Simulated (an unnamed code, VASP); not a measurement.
# Cross-check of Al2O3 between VASP and the unnamed code

One calculation is typed for both programs; each brings its own data sets. How far apart do they land? Of the first pair: The structure shown is frame 58 of the unnamed code's trajectory.

Method: plane waves, with VASP 6.6.1 beside it; revPBE, in the unnamed code.

## (1) The structure

The cell holds 155 atoms: 62 Al and 93 O. Cell: a = 11.604 Å, b = 11.604 Å, c = 11.604 Å, α = 90.0°, β = 90.0°, γ = 90.0°. As first built, before any earlier steps moved the atoms or strained the cell (in the runner's words): 155 atoms (62 Al, 93 O) placed at random at 3.36 g/cm^3, melted at 5000 K for 10 ps at fixed volume with the Morse and Coulomb pair potential with partial charges (Pedone, Malavasi, Menziani, Cormack and Segre, J. Phys. Chem. B 110, 11780 (2006)). Quenched from 5000 K to 300 K at 20 K/ps and fixed volume, held 5 ps, then minimised at fixed cell.

## (2) the unnamed code: dynamics, revPBE

The unnamed code runs on its default PAW (the set named soft_2) files.

One frame of this run of dynamics is then solved in both programs, so the motion causes no difference.

File input.yaml:

```yaml
crystal:
  lattice:
    - [11.6041, 0.0, 0.0]
    - [0.0, 11.6041, 0.0]
    - [0.0, 0.0, 11.6041]
  atoms:
    - { symbol: Al, position: [0.65499, 0.2939, 0.50163] }
    - { symbol: Al, position: [0.72357, 0.22273, 0.01758] }
    - { symbol: Al, position: [0.77202, 0.03779, 0.86618] }
    - { symbol: Al, position: [0.65736, 0.97354, 0.11189] }
    - { symbol: Al, position: [0.00908, 0.39387, 0.57835] }
    - { symbol: Al, position: [0.48205, 0.50672, 0.70734] }
    - { symbol: Al, position: [0.48673, 0.23284, 0.91953] }
    - { symbol: Al, position: [0.20288, 0.84809, 0.97004] }
    - { symbol: Al, position: [0.17599, 0.29775, 0.24795] }
    - { symbol: Al, position: [0.01322, 0.87108, 0.48796] }
    - { symbol: Al, position: [0.96584, 0.10639, 0.17744] }
    - { symbol: Al, position: [0.76277, 0.01977, 0.61092] }
    - { symbol: Al, position: [0.99412, 0.94558, 0.7825] }
    - { symbol: Al, position: [0.26401, 0.38502, 0.64823] }
    - { symbol: Al, position: [0.28947, 0.0911, 0.81997] }
    - { symbol: Al, position: [0.37488, 0.99455, 0.56854] }
    - { symbol: Al, position: [0.21413, 0.84328, 0.69023] }
    - { symbol: Al, position: [0.41101, 0.98545, 0.03117] }
    - { symbol: Al, position: [0.88511, 0.67472, 0.38338] }
    - { symbol: Al, position: [0.0941, 0.44347, 0.8922] }
    - { symbol: Al, position: [0.43076, 0.75844, 0.89297] }
    - { symbol: Al, position: [0.84615, 0.25706, 0.71993] }
    - { symbol: Al, position: [0.92353, 0.16142, 0.45703] }
    - { symbol: Al, position: [0.47176, 0.49833, 0.96088] }
    - { symbol: Al, position: [0.61604, 0.86978, 0.47794] }
    - { symbol: Al, position: [0.48096, 0.22514, 0.17716] }
    - { symbol: Al, position: [0.04834, 0.51472, 0.23071] }
    - { symbol: Al, position: [0.47532, 0.22754, 0.67135] }
    - { symbol: Al, position: [0.70596, 0.5511, 0.55415] }
    - { symbol: Al, position: [0.23774, 0.50114, 0.42482] }
[... 119 atom lines left out ...]
    - { symbol: O, position: [0.626, 0.28127, 0.91226] }
    - { symbol: O, position: [0.9591, 0.50265, 0.1029] }
    - { symbol: O, position: [0.51918, 0.32912, 0.44228] }
    - { symbol: O, position: [0.55922, 0.51347, 0.57315] }
    - { symbol: O, position: [0.67862, 0.01951, 0.74731] }
    - { symbol: O, position: [0.83589, 0.17147, 0.84077] }
kpoints:
  mp_grid: { grid: [1, 1, 1] }
hamiltonian:
  xc: revpbe
scf:
  occupations: { method: fermi_dirac, width: 0.078 }
output:
  forces: true
md:
  timestep: 1.0
  n_steps: 174
  ensemble: nvt_langevin
  temperature: 900
  initial_velocities: maxwell_boltzmann
  seed: 716
```

Run with:

```bash
$ dft run input.yaml --threads 4 --pin off --max-ram 8192MiB --backend cpu --events-out ev --progress --plain --runs-dir out
```

Numbers of over 12 decimals in the logs are rounded to 6 here.

Log:

```text
Warning: md: disabling space-group detection — thermal motion breaks the input geometry's symmetry, so no spatial operation reduces the k-mesh or symmetrises the density; time reversal is kept, so that k and −k are solved as one point where they differ and the mesh holds both, and exact exchange and, on two spinor components, a DFT+U term hold to it where the run has them: on two components no moment then forms, and  [...]
Engine: dft, aarch64-unknown-linux-gnu
Pseudopotentials: kind: paw
Pseudopotential: Al, paw, valence charge 3, recommended cutoff 420 eV (normal), Al.paw
Pseudopotential: O, paw, valence charge 6, recommended cutoff 420 eV (normal), O.paw
Functional definition: revPBE
  parameter kappa = 1.245
  parameter beta = 0.066725
  exchange = pbe_x(kappa = kappa, mu = beta*pi^2/3)
  correlation = pbe_c(beta = beta)
Crystal: 155 atoms, lattice volume = 1562.552 Å³
Basis set: ecut = 420 eV, 30647 PW (Γ), exchange–correlation on 160×160×160 points (8 copies of the dense FFT grid, shifted against one another)
Bands: 527, of which v1, the nominal top of the filled ones, is band 372 counted from 1 (371 counted from 0)
Symmetry: 1 space group operations
k-points: 1
Non-local potential: Al, projectors of the file, l = 0: 2, l = 1: 2, l = 2: 1
Non-local potential: O, projectors of the file, l = 0: 2, l = 1: 2, l = 2: 1
PAW form: soft (Blöchl's): semilocal exchange-correlation on the pseudo side does not see the compensation charge
PAW frozen core: Al, regenerated for the run's functional, and the local potential with it (the file was generated under x = pbe(κ = 0.804, μ = 0.219515), c = pbe(β = 0.066725))
PAW frozen core: O, regenerated for the run's functional, and the local potential with it (the file was generated under x = pbe(κ = 0.804, μ = 0.219515), c = pbe(β = 0.066725))
PAW one-centre angular grid: Al, 110 points (default); XC on 64 Gauss nodes
PAW one-centre angular grid: O, 110 points (default); XC on 64 Gauss nodes
Initial density: superposition of atomic densities (neutral atoms: chi_scale 0, normalization atom), corrected by the library's trained network
Initial wavefunctions: pseudopotential atomic-orbital guess
Functional: x = revpbe(κ = 1.245, μ = 0.219515), c = pbe(β = 0.066725)
SCF iter   1: F=—  HF=-86550.401568 eV  |F-HF|=—  |Δ(HF+E_count)|=         —  Δρ=3.76e-3  dr2=2.40e-1  ethr=1.77e-3  ⟨swp⟩=6.0  Hψ=2355  notcnv=0  defer=71
preconditioner: auto → Resta (q_TF=auto, 2.411 Å⁻¹)  ε∞=3.6  [insulator: Δε(μ)=3.787 eV  Ē_g=16.031 eV  σ=0.078 eV  W_gap=1.00  n_scr=364 (ndim 8)  ℏωp=25.6 eV  f_vac=0.002  D(μ)=0.00/eV (n_scr^D=0)  ε∞_Penn≈3.6]
SCF iter   2: F=—  HF=-86550.376983 eV  |F-HF|=—  |Δ(HF+E_count)|=   2.46e-2  Δρ=1.81e-3  dr2=5.70e-2  ethr=3.23e-5  ⟨swp⟩=3.0  Hψ=979  notcnv=0  defer=100
SCF iter   3: F=—  HF=-86550.377840 eV  |F-HF|=—  |Δ(HF+E_count)|=   8.57e-4  Δρ=4.42e-4  dr2=6.56e-3  ethr=7.66e-6  ⟨swp⟩=3.0  Hψ=664  notcnv=0  defer=100
SCF iter   4: F=—  HF=-86550.377194 eV  |F-HF|=—  |Δ(HF+E_count)|=   6.46e-4  Δρ=1.23e-4  dr2=4.57e-4  ethr=8.82e-7  ⟨swp⟩=2.0  Hψ=658  notcnv=0  defer=100
SCF iter   5: F=—  HF=-86550.377201 eV  |F-HF|=—  |Δ(HF+E_count)|=   6.88e-6  Δρ=3.82e-5  dr2=2.78e-5  ethr=6.15e-8  ⟨swp⟩=2.0  Hψ=658  notcnv=0  defer=100
SCF iter   6: F=—  HF=-86550.377468 eV  |F-HF|=—  |Δ(HF+E_count)|=   2.67e-4  Δρ=1.40e-5  dr2=2.88e-6  ethr=3.74e-9  ⟨swp⟩=2.0  Hψ=899  notcnv=0  defer=132
SCF iter   7: F=—  HF=-86550.377468 eV  |F-HF|=—  |Δ(HF+E_count)|=   4.16e-7  Δρ=3.35e-6  dr2=1.76e-7  ethr=3.87e-10  ⟨swp⟩=2.0  Hψ=713  notcnv=0  defer=132
SCF iter   8: F=-86550.377468 eV  HF=-86550.377468 eV  |F-HF|=1.42e-8  |Δ(HF+E_count)|=   1.63e-8  Δρ=1.43e-6  dr2=2.48e-8  ethr=1.34e-11  ⟨swp⟩=4.0  Hψ=1364  notcnv=0
SCF 1 converged in 8 iterations: F = -86550.377468 eV  dr2 = 2.48e-8
  greatest PAW one-centre occupation: 0.867 electrons in one spin orbital (limit 2), on the O atom at site 151 (counted from 0), in its partial waves of l = 0
md step     0: t =     0.00 fs  T =   894.2 K  F+E_penalty+E_count = -86550.37746820 eV  E_kin = 17.915436 eV  (8 SCF iters)
Initial density: handed on by an earlier stage of this run
Initial wavefunctions: those handed on with the density
iter 1 solved again at ethr=1.08e-5 eV; its pass at ethr=3.10e-3 eV (dr2=8.06e-2 eV) is discarded
SCF iter   1: F=—  HF=-86550.232876 eV  |F-HF|=—  |Δ(HF+E_count)|=         —  Δρ=2.19e-3  dr2=8.28e-2  ethr=1.08e-5  ⟨swp⟩=4.0  Hψ=2243  notcnv=0
[...]
E_xc         = -9475.639732
  E_vxc        = -10720.870952  (∫ρ·V_xc dr)
  E_paw        = -43936.476215  (= ΣΔE_a)
  E_vpaw       = -3550.015374  (= ΣTr[D̂ρ^β])
  E_aug_tail   = 0.231880  (compensation charges beyond the density's cutoff)
  E_ewald      = -33935.311760
  E_core_change = -2.329426  (= ΣΔE_core)
  E_smearing   = -0.000000  (= −TS)
  E_closure    = 0.000000  (closes the sum)
  Σ components = -86536.525789   (vs F -86536.525789, Δ=0.00e0)
--- Forces (eV/Å), atoms counted from 1 ---
  atom   1  Al    -0.68435750     0.68810654     1.84682623
  atom   2  Al    -0.83034110     1.70068527    -0.68661195
  atom   3  Al     0.73340305    -0.32607147     0.07900216
  atom   4  Al     0.02666958    -1.23233495     0.57628068
  atom   5  Al    -0.43350416     0.23860157     2.15798694
  atom   6  Al     1.72394779    -0.79367721     0.20561209
  atom   7  Al    -1.49408058    -0.25302342    -0.47531593
  atom   8  Al    -1.32392683     0.11264951    -0.51141585
  atom   9  Al    -0.35157058    -0.93257313     0.01559826
  atom  10  Al    -0.20403609    -0.51952817    -0.78588822
  atom  11  Al    -0.11821815    -0.18783155    -1.29026285
  atom  12  Al     0.50382262     0.70640394     0.09908101
  atom  13  Al     2.11536482     1.11237435     0.08466322
  atom  14  Al     0.41865272     0.35730980    -0.36996502
  atom  15  Al     1.01470468     0.07777133    -0.58503454
  atom  16  Al     0.31874440     1.99802683    -0.36754607
  atom  17  Al    -0.21948627    -0.34012557     0.72941938
  atom  18  Al    -0.15397884    -0.06492414    -0.41598842
  atom  19  Al     2.31626143     2.27618203     1.35164188
  atom  20  Al    -0.78376780    -2.25834519     1.23280903
  atom  21  Al     0.73848513     1.53176054    -0.46001850
  atom  22  Al     0.68230390     0.12145903    -0.53050884
  atom  23  Al    -0.13006791     0.19667639    -1.29894744
  atom  24  Al    -0.75694265    -0.57606926    -1.06340835
[...]
atom 148  O      0.20497277     0.83474087     0.30456897
  atom 149  O     -1.77495587    -0.33978111     0.52609845
  atom 150  O      0.14125916    -0.66072538     1.92318888
  atom 151  O     -0.92286086     1.05214560    -2.04834931
  atom 152  O      1.44726892    -0.70133965     0.15273917
  atom 153  O     -0.42201230    -0.60121784    -0.07290267
  atom 154  O      1.66724374    -0.08842685     0.22060200
  atom 155  O     -0.72631222     0.53360630     0.71280333
  max |Σ_I F_I| component: 2.80e-5 eV/Å
--- MD trajectory: 174 steps, t = 0.0 → 174.0 fs ---
  final state: T = 799.8 K   F+E_penalty+E_count = -86536.52578903 eV   E_kin = 16.023889 eV
```

Wall time 37 min (4 threads of Arm Neoverse V2, shared host); peak memory 2.6 GiB.

The column dr2 measures how far the density is from self-consistency, as an energy; F and HF (Harris–Foulkes) agree once it is small.

## (3) VASP: single point, revPBE, pair 1

The same cell, functional, mesh and smearing now go to VASP, with its own data sets.

Lines of VASP's logs that name or quote its potential files are left out.

File INCAR:

```
SYSTEM = Al2O3
PREC = Accurate
ENCUT = 520
EDIFF = 1E-06
NELM = 120
ISMEAR = -1
SIGMA = 0.078
LREAL = Auto
ALGO = Normal
GGA = RE
NBANDS = 480
LORBIT = 11
LWAVE = .FALSE.
LCHARG = .FALSE.
ISIF = 2
LASPH = .TRUE.
GGA_COMPAT = .FALSE.
EFERMI = MIDGAP
```

File POSCAR:

```
Al2O3
1.0
   11.6041000000      0.0000000000      0.0000000000
    0.0000000000     11.6041000000      0.0000000000
    0.0000000000      0.0000000000     11.6041000000
Al O
62 93
Direct
    0.6545445144      0.2750321007      0.5060883653
    0.7094389052      0.2130970950      0.0127196422
    0.7813272895      0.0306012530      0.8503546160
    0.6491153989      0.9711395110      0.1047216070
    0.0070319973      0.3871045579      0.5739523100
    0.4838289915      0.5091648641      0.7182892254
    0.4858627554      0.2314009703      0.9123671806
    0.2092363906      0.8466404116      0.9683732474
    0.1689316707      0.2984720918      0.2521867271
    0.0051188804      0.8663403452      0.4765729354
    0.9634784257      0.1093492817      0.1830559888
    0.7589386510      0.9986470299      0.5992364768
    0.0032660870      0.9646418076      0.7954257547
    0.2631742229      0.3823648538      0.6660835394
    0.2832016270      0.0817383511      0.8099809550
    0.3788833257      0.9736041572      0.5652226368
    0.2097189786      0.8475969700      0.6914538827
    0.4111908722      0.9730009221      0.0278349894
    0.8583690247      0.6999077912      0.3678010358
    0.1051438716      0.4340103929      0.8923225412
    0.4370351858      0.7540265940      0.8962780397
    0.8455632061      0.2620797821      0.7253729285
    0.9138235624      0.1585387923      0.4618626175
    0.4765815531      0.4905249007      0.9588335157
    0.6121887953      0.8661766100      0.4818900216
    0.4606820003      0.2231969735      0.1702329349
    0.0494394223      0.4990736033      0.2216027094
    0.4680414681      0.2363216449      0.6694271852
    0.7130324627      0.5386544411      0.5615773735
    0.2450168475      0.4975482803      0.4306236589
[... 119 atom lines left out ...]
    0.6288897890      0.2848648323      0.9006040968
    0.9634525728      0.5022621315      0.0982152860
    0.5206521833      0.3191802897      0.4245654553
    0.5656966072      0.5246421523      0.5851983351
    0.6743306245      0.0291276359      0.7424703338
    0.8460371765      0.1688713472      0.8528192622
```

File KPOINTS:

```
Automatic mesh
0
Gamma
1 1 1
0 0 0
```

PAW data sets: Al and O (PBE family, release 64).

Run with:

```bash
$ export OMP_NUM_THREADS=3
$ mpirun -np 1 vasp_gam
```

Log:

```text
[banner, memory and clock lines left out]
running    1 mpi-ranks, on    1 nodes
[...]
Offloading initialized ...    1 GPUs detected
[...]
|                                                                             |
|               ----> ADVICE to this user running VASP <----                  |
|                                                                             |
|     You enforced a specific xc type in the INCAR file but a different       |
|     [... a line on the potential file left out ...]
|     I HOPE YOU KNOW WHAT YOU ARE DOING!                                     |
|                                                                             |

 LDA part: xc-table for (Slater+PW92), standard interpolation
 POSCAR, INCAR and KPOINTS ok, starting setup
[...]
entering main loop
       N       E                     dE             d eps       ncg     rms          rms(c)
DAV:   1     0.640922601415E+04    0.64092E+04   -0.44199E+05   968   0.155E+03
DAV:   2    -0.679990924367E+03   -0.70892E+04   -0.68355E+04  1184   0.367E+02
DAV:   3    -0.121954848291E+04   -0.53956E+03   -0.53557E+03  1128   0.106E+02
DAV:   4    -0.122883189315E+04   -0.92834E+01   -0.92466E+01  1136   0.153E+01
[...]
DAV:  17    -0.107830316495E+04    0.14768E-05   -0.46792E-05  1144   0.129E-02    0.166E-02
DAV:  18    -0.107830316209E+04    0.28629E-05   -0.17728E-05  1136   0.959E-03    0.931E-03
DAV:  19    -0.107830316149E+04    0.60169E-06   -0.81694E-06  1032   0.562E-03
   1 F= -.10783032E+04 E0= -.10783032E+04  d E =-.145947E-07
```

Hardware: 1 × NVIDIA H100 80GB HBM3 (shared with other runs) with 1 MPI rank × 3 threads of AMD EPYC 7R13 (Zen 3), shared host.

Parts of OUTCAR (step 3):

```text
  FREE ENERGIE OF THE ION-ELECTRON SYSTEM (eV)
  ---------------------------------------------------
  free  energy   TOTEN  =     -1078.3031614855 eV

  energy  without entropy=    -1078.3031614709  energy(sigma->0) =    -1078.30316148
```

The run ends at a pressure of 2.60 GPa, with forces up to 4.3 eV/Å.

## (4) Differences

Known differences besides the potentials themselves: the cutoff is 420 eV in the unnamed code and 520 eV in VASP (PREC = Accurate, projectors in real space); the unnamed code makes its cores anew for this functional, VASP keeps those of its PBE data sets. Total energies have different zeros and are not compared.

Forces on 9 of the 155 atoms, those with the largest forces and the largest differences (eV/Å; atoms numbered as in POSCAR):

| atom | unnamed code x, y, z | VASP x, y, z |
| --- | --- | --- |
| Al1 | 0.096, 0.177, 0.166 | 0.115, 0.193, 0.135 |
| Al7 | -0.492, 0.614, -2.149 | -0.490, 0.628, -2.182 |
| Al16 | 1.949, 0.812, -2.427 | 1.944, 0.818, -2.413 |
| Al19 | 0.583, -3.143, 1.142 | 0.584, -3.142, 1.146 |
| Al45 | 3.229, -1.375, 0.687 | 3.260, -1.387, 0.678 |
| O92 | -1.425, -1.651, 2.502 | -1.433, -1.663, 2.530 |
| O107 | 3.109, 0.477, 2.925 | 3.125, 0.477, 2.947 |
| O149 | 0.407, 2.928, -2.674 | 0.406, 2.951, -2.705 |
| O152 | 0.024, 2.728, 1.445 | 0.016, 2.735, 1.461 |

The forces differ by 11 meV/Å r.m.s., which is 1.0 % of the r.m.s. force of 1.030 eV/Å (both taken over all components).

## (5) the unnamed code: dynamics, revPBE

One frame of this run of dynamics is then solved in both programs, so the motion causes no difference.

The structure compared here is frame 116 of the unnamed code's trajectory.

This is the run of step 2 again, met here at its other cell.

## (6) VASP: single point, revPBE, pair 2

The same cell, functional, mesh and smearing now go to VASP, with its own data sets.

INCAR is that of step 3.

File POSCAR:

```
Al2O3
1.0
   11.6041000000      0.0000000000      0.0000000000
    0.0000000000     11.6041000000      0.0000000000
    0.0000000000      0.0000000000     11.6041000000
Al O
62 93
Direct
    0.6565696607      0.2857955378      0.4962987220
    0.7266224869      0.2189312398      0.9912875622
    0.7784231435      0.0322472230      0.8607733474
    0.6617402470      0.9697865410      0.1027309313
    0.0009910290      0.3979283184      0.5724097517
    0.4779689937      0.5161365379      0.7143078739
    0.4908437535      0.2383467912      0.9020432433
    0.2103739196      0.8573176722      0.9516722538
    0.1726200222      0.2984031506      0.2592531950
    0.0137365242      0.8899182186      0.4891116071
    0.9596349566      0.1210951302      0.1630113494
    0.7594040038      0.0152963177      0.6068458562
    0.0012840289      0.9432528158      0.7811635543
    0.2554528141      0.3830542653      0.6779758878
    0.2746184538      0.1253091580      0.8026904284
    0.3728165045      0.9975095010      0.5669978714
    0.2239036203      0.8613679648      0.6826380331
    0.4211701037      0.9938900906      0.0063942917
    0.8778448996      0.6812678278      0.3641902431
    0.0980170802      0.4411975078      0.8984410682
    0.4391034203      0.7613515912      0.8936238054
    0.8495962634      0.2514886980      0.7206073715
    0.9181927077      0.1561517050      0.4456528296
    0.4799251989      0.5175239786      0.9706655406
    0.6197981748      0.8669866685      0.4688256737
    0.4796580519      0.2278160305      0.1602709387
    0.0611852707      0.5014606906      0.2245327083
    0.4877069312      0.2280228540      0.6626020114
    0.7035789075      0.5373617945      0.5686352238
    0.2407855844      0.4930757232      0.4378538620
[... 119 atom lines left out ...]
    0.6294844064      0.2845632147      0.8994062443
    0.9738109806      0.5128532157      0.0786704699
    0.5087856878      0.3325462552      0.4471781525
    0.5532613473      0.4997026913      0.5866202463
    0.6825863272      0.0440361596      0.7484854491
    0.8387811205      0.1757568446      0.8485707638
```

KPOINTS is that of step 3.

Log:

```text
[banner, memory and clock lines left out]
running    1 mpi-ranks, on    1 nodes
[...]
Offloading initialized ...    1 GPUs detected
[...]
[... a notice as in an earlier step ...]

 LDA part: xc-table for (Slater+PW92), standard interpolation
 POSCAR, INCAR and KPOINTS ok, starting setup
[...]
entering main loop
       N       E                     dE             d eps       ncg     rms          rms(c)
DAV:   1     0.640582747366E+04    0.64058E+04   -0.44196E+05   968   0.155E+03
DAV:   2    -0.684081226013E+03   -0.70899E+04   -0.68505E+04  1184   0.367E+02
DAV:   3    -0.121878743243E+04   -0.53471E+03   -0.53074E+03  1136   0.105E+02
DAV:   4    -0.122769212289E+04   -0.89047E+01   -0.88688E+01  1136   0.150E+01
[...]
DAV:  16    -0.107676506039E+04   -0.50517E-05   -0.41975E-05  1120   0.156E-02    0.731E-03
DAV:  17    -0.107676506101E+04   -0.61155E-06   -0.11775E-05  1136   0.747E-03    0.580E-03
DAV:  18    -0.107676506096E+04    0.46719E-07   -0.34404E-06   848   0.358E-03
   1 F= -.10767651E+04 E0= -.10767651E+04  d E =-.203298E-08
```

[end of part 1 of 2]

[Lines on the potential files, build, host, timing and source positions are cut from VASP's logs without a mark.]

[Logs are printed without paths, hosts, clocks, repeated set-up lines and the standing remarks that a program may print on its own settings, such as how far it seeks lower states.]

[Hosts, paths, dates, database ids (printed as entryN), source tags and the programs' standing remarks are cut or masked in the printed files.]

[VASP runs that did not converge can be left out without a line of their own.]
